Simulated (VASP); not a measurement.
# TaCuN2 (R-3m) in VASP: single point with r2SCAN

Aim: the single point of TaCuN2 with r2SCAN.

Everything below comes from runs of VASP 6.6.1. Logs are shortened: lines on timing, memory, paths and dates and some standing lists are left out, and cuts for length are marked.

## (1) The cell of the first run

Symmetry: R-3m, No. 166, trigonal system. Conventional cell: a = 3.139 Å, b = 3.139 Å, c = 17.387 Å, α = 90.00°, β = 90.00°, γ = 120.00°. Within 2.8 Å of Ta (site symmetry -3m) lie 6 N at 2.10 Å. Cu (site symmetry -3m) has 2 N at 1.84 Å within 2.4 Å. Within 2.4 Å of N (site symmetry 3m) lie 1 Cu at 1.84 Å and 3 Ta at 2.10 Å.

## (2) Single point, r2SCAN

The input, POSCAR:

```
TaCuN2
1.0
    1.5695933674      0.9062068170      5.7956690535
   -1.5695933674      0.9062068170      5.7956690535
    0.0000000000     -1.8124086427      5.7956698339
Ta Cu N
1 1 2
Direct
    0.5000000000      0.5000000000      0.5000000000
    0.0000000000      0.0000000000      0.0000000000
    0.1061126098      0.1061126098      0.1061126098
    0.8938873902      0.8938873902      0.8938873902
```

The input, INCAR.step1:

```
SYSTEM = TaCuN2
ALGO     = Normal         ! electronic algorithm
EDIFF    = 1E-4           ! SCF threshold, eV
ENCUT    = 520            ! plane-wave cutoff, eV
GGA      = PE             ! functional
ISMEAR   = -1             ! smearing method
LASPH    = .True.         ! aspherical terms in the spheres
LCHARG   = .False.        ! write CHGCAR
LREAL    = .False.        ! projectors in reciprocal space
LWAVE    = .True.         ! write WAVECAR
NBANDS   = 24             ! bands
NELM     = 60             ! most SCF steps
PREC     = Accurate       ! precision mode
SIGMA    = 0.1            ! smearing width, eV
```

The input, INCAR.step2:

```
SYSTEM = TaCuN2
ALGO     = Normal         ! electronic algorithm
EDIFF    = 1E-6           ! SCF threshold, eV
ENCUT    = 520            ! plane-wave cutoff, eV
ISIF     = 2              ! what is computed and relaxed
ISMEAR   = -1             ! smearing method
ISTART   = 1            
LASPH    = .True.         ! aspherical terms in the spheres
LCHARG   = .False.        ! write CHGCAR
LMIXTAU  = .True.       
LREAL    = .False.        ! projectors in reciprocal space
LWAVE    = .False.        ! write WAVECAR
METAGGA  = R2SCAN         ! meta-GGA
NBANDS   = 24             ! bands
NELM     = 60             ! most SCF steps
PREC     = Accurate       ! precision mode
SIGMA    = 0.1            ! smearing width, eV
```

The input, KPOINTS:

```
k-points
0
Gamma
  8 8 8
  0 0 0
```

Potentials or basis: VASP PAW PBE potentials, release 64 (Ta_pv, Cu, N).

Command:

```
$ cat potpaw_PBE.64/Ta_pv/POTCAR potpaw_PBE.64/Cu/POTCAR potpaw_PBE.64/N/POTCAR > POTCAR
$ cp INCAR.step1 INCAR
$ mpirun -np 1 vasp_std > vasp.out
$ cp INCAR.step2 INCAR
$ mpirun -np 1 vasp_std > vasp.out
```

OUTCAR:

```text
SYSTEM = TaCuN2
   EDIFF = 1E-6
   ENCUT = 520
   ISIF = 2
   ISMEAR = -1
   ISTART = 1
   LASPH = .True.
   LREAL = .False.
   METAGGA = R2SCAN
   NELM = 60
   PREC = Accurate

 ion  position               nearest neighbor table
   1  0.500  0.500  0.500-   3 2.10   3 2.10   4 2.10   4 2.10   3 2.10   4 2.10
   2  0.000  0.000  0.000-   3 1.84   4 1.84
   3  0.106  0.106  0.106-   2 1.84   1 2.10   1 2.10   1 2.10
   4  0.894  0.894  0.894-   2 1.84   1 2.10   1 2.10   1 2.10

  LATTYP: Found a trigonal (rhomboedric) cell.
 ALAT       =     6.0724471107
 COS(alpha) =     0.8663783521

  Lattice vectors:

 A1 = (   1.5695933674,   0.9062068170,   5.7956690535)
 A2 = (  -1.5695933674,   0.9062068170,   5.7956690535)
 A3 = (   0.0000000000,  -1.8124086427,   5.7956698339)

Analysis of symmetry for initial positions (statically):
=====================================================================
 Subroutine PRICEL returns:
 Original cell was already a primitive cell.

 Routine SETGRP: Setting up the symmetry group for a
 trigonal (rhombohedral) supercell.

 Subroutine GETGRP returns: Found 12 space group operations
 (whereof 12 operations were pure point group operations)
 out of a pool of 12 trial point group operations.

The static configuration has the point symmetry D_3d.

Analysis of symmetry for dynamics (positions and initial velocities):
=====================================================================
 Subroutine PRICEL returns:
 Original cell was already a primitive cell.

 Routine SETGRP: Setting up the symmetry group for a
 trigonal (rhombohedral) supercell.

 Subroutine GETGRP returns: Found 12 space group operations
 (whereof 12 operations were pure point group operations)
 out of a pool of 12 trial point group operations.

The dynamic configuration has the point symmetry D_3d.

 Subroutine INISYM returns: Found 12 space group operations
 (whereof 12 operations are pure point group operations),
 and found     1 'primitive' translations

----------------------------------------------------------------------------------------

                                     Primitive cell

  volume of cell :      49.4616

  direct lattice vectors                    reciprocal lattice vectors
     1.569593367  0.906206817  5.795669054     0.318553844  0.183917164  0.057514156
    -1.569593367  0.906206817  5.795669054    -0.318553844  0.183917164  0.057514156
[... 82 lines left out ...]
   ICHARG =      0    charge: 1-file 2-atom 10-const
   ISPIN  =      1    spin polarized calculation?
   LNONCOLLINEAR =      F non collinear calculations
   LSORBIT =      F    spin-orbit coupling
   LASPH  =      T    aspherical Exc in radial PAW
   ENCUT  =  520.0 eV  38.22 Ry    6.18 a.u.  11.29 11.29 11.29*2*pi/ulx,y,z
   NELM   =     60;   NELMIN=  2; NELMDL=  0     # of ELM steps
   EDIFF  = 0.1E-05   stopping-criterion for ELM
   LREAL  =      F    real-space projection
   EDIFFG = 0.1E-04   stopping-criterion for IOM
   NSW    =      0    number of steps for IOM
   IBRION =     -1    ionic relax: 0-MD 1-quasi-New 2-CG
   NFREE  =      0    steps in history (QN), initial steepest desc. (CG)
   ISIF   =      2    stress and relaxation
   ISYM   =      2    0-nonsym 1-usesym 2-fastsym
   POTIM  = 0.5000    time-step for ionic-motion
   TEBEG  =    0.0;   TEEND  =   0.0 temperature during run
   PSTRESS=    0.0 pullay stress
   NELECT =      32.0000    total number of electrons
   NUPDOWN=      -1.0000    fix difference up-down
   EMIN   =  10.00;   EMAX   =-10.00  energy-range for DOS
   EFERMI =   0.00;   METHOD = LEGACY
   ISMEAR =    -1;   SIGMA  =   0.10  broadening in eV -4-tet -1-fermi 0-gaus
   EFERMI_NEDOS =   21; number of points for ismear=-14 and -15
   IALGO  =     38    algorithm
   IMIX   =      4    mixing-type and parameters
     AMIX     =   0.40;   BMIX     =  1.00
     AMIX_MAG =   1.60;   BMIX_MAG =  1.00
  volume/ion in A,a.u.               =      12.37        83.45
  Fermi-wavevector in a.u.,A,eV,Ry     =   1.415909  2.675680 27.276933  2.004798
  Thomas-Fermi vector in A             =   2.537298
   LORBIT       =      0    0 simple, 1 ext, 2 COOP (PROOUT), +10 PAW based schemes
   METAGGA = R2SCAN    functional components
   LHFCALC =     F    Hartree Fock is set to
   AEXX    =    0.0000 exact exchange contribution
   IVDW    =     0    specifies the selected vdW correction
   LEPSILON=     F    determine dielectric tensor
   LRPA    =     F    only Hartree local field effects (RPA)
 non-spin polarized calculation
  energy-cutoff  :      520.00
  volume of cell :       49.46
 maximum number of plane-waves:      1348
 NGX is ok and might be reduce to    48
   NGX = 23   NGY = 23   NGZ = 23

 number of electron      31.9999999 magnetization

 Free energy of the ion-electron system (eV)
  ---------------------------------------------------
  ext. energy  EPLUGINS =         0.00000000
  ---------------------------------------------------
  free energy    TOTEN  =       -80.53661224 eV

  energy without entropy =      -80.53571120  energy(sigma->0) =      -80.53616172

 E-fermi :   5.3466     XC(G=0): -12.2782

 val. band max:        5.0068112923   @ k =   0.5000   0.5000   0.5000
 cond. band min:       5.7546696003   @ k =   0.5000   0.0000   0.0000
 fundamental gap:      0.7478583081
 Fermi energy:         5.3466122627

 k-point     1 :       0.0000    0.0000    0.0000
  band No.  band energies     occupation
      1     -31.7557      2.00000
      2     -31.4179      2.00000
      3     -31.4179      2.00000
      4     -12.2243      2.00000
      5      -9.4615      2.00000
      6      -2.8112      2.00000
[... 637 lines left out ...]
     23      14.9200      0.00000
     24      15.2943      0.00000

 [... further k-points ...]
[... 5 lines left out ...]
  --------------------------------------------------------------------------------------
  -------------------------------------------------------------------------------------
  Total        0.2864263      0.2864263      0.5142447      0.0000000      0.0000001      0.0000000
  in kB        9.2780136      9.2780136     16.6575796      0.0000000      0.0000021      0.0000000
  external PRESSURE =      11.7378689 kB  Pullay stress =       0.0000000 kB

 VOLUME and BASIS-vectors are now :
 -----------------------------------------------------------------------------
  energy-cutoff  :      520.00
  volume of cell :       49.46
      direct lattice vectors                 reciprocal lattice vectors
     1.569593367  0.906206817  5.795669054     0.318553844  0.183917164  0.057514156
    -1.569593367  0.906206817  5.795669054    -0.318553844  0.183917164  0.057514156
     0.000000000 -1.812408643  5.795669834     0.000000000 -0.367834278  0.057514314

 POSITION                                       TOTAL-FORCE (eV/Angst)
 -----------------------------------------------------------------------------------
      0.00000      0.00000      8.69350        -0.000000     -0.000000     -0.000000
      0.00000      0.00000      0.00000         0.000000     -0.000000     -0.000000
      0.00000      0.00000      1.84498         0.000000     -0.000000     -0.011203
      0.00000      0.00000     15.54203         0.000000      0.000000      0.011203
 -----------------------------------------------------------------------------------
    total drift:                               -0.000000     -0.000000     -0.000000

  FREE ENERGIE OF THE ION-ELECTRON SYSTEM (eV)
  ---------------------------------------------------
  free  energy   TOTEN  =       -80.5366122355 eV

  energy  without entropy=      -80.5357111950  energy(sigma->0) =      -80.53616172
```

Run time: 12 min. Hardware: 1 thread of Intel Xeon Platinum 8375C at 2.90GHz (Ice Lake), shared host; peak memory 0.41 GiB.

What came out:

- Free energy: -80.5366 eV
- Pressure: 1.2 GPa
- Largest force: 0.011 eV/Å
- Band gap on the k mesh: 0.75 eV, indirect (least direct gap 1.01 eV)

Forces on the atoms (eV/Å):
```
Ta   0.000  0.000  0.000
Cu   0.000  0.000  0.000
N    0.000  0.000 -0.011
N    0.000  0.000  0.011
```

Levels at points of the mesh, in eV from the valence-band top:
| k point | band 12 | band 13 | band 14 | band 15 | band 16 | band 17 | band 18 | band 19 | band 20 | band 21 |
| --- | --- | --- | --- | --- | --- | --- | --- | --- | --- | --- |
| (0.00, 0.00, 0.00) | -1.95 | -1.78 | -1.78 | -1.11 | -1.11 | 1.47 | 1.47 | 1.91 | 4.76 | 8.15 |
| (0.50, 0.00, 0.00) | -2.46 | -1.47 | -1.00 | -0.64 | -0.26 | 0.75 | 3.52 | 3.70 | 4.23 | 6.91 |
| (0.50, 0.50, 0.00) | -2.18 | -1.96 | -1.59 | -1.47 | -0.79 | 1.51 | 3.62 | 3.71 | 3.71 | 7.03 |
| (0.50, 0.50, 0.50) | -2.76 | -1.94 | -1.94 | 0.00 | 0.00 | 1.42 | 1.42 | 3.34 | 5.07 | 7.46 |

Caveat: the PAW data sets were made with another functional, which shifts forces and pressure a little; spin-orbit coupling is left out, which moves the levels of the heavy elements. A k mesh can miss the band edges.
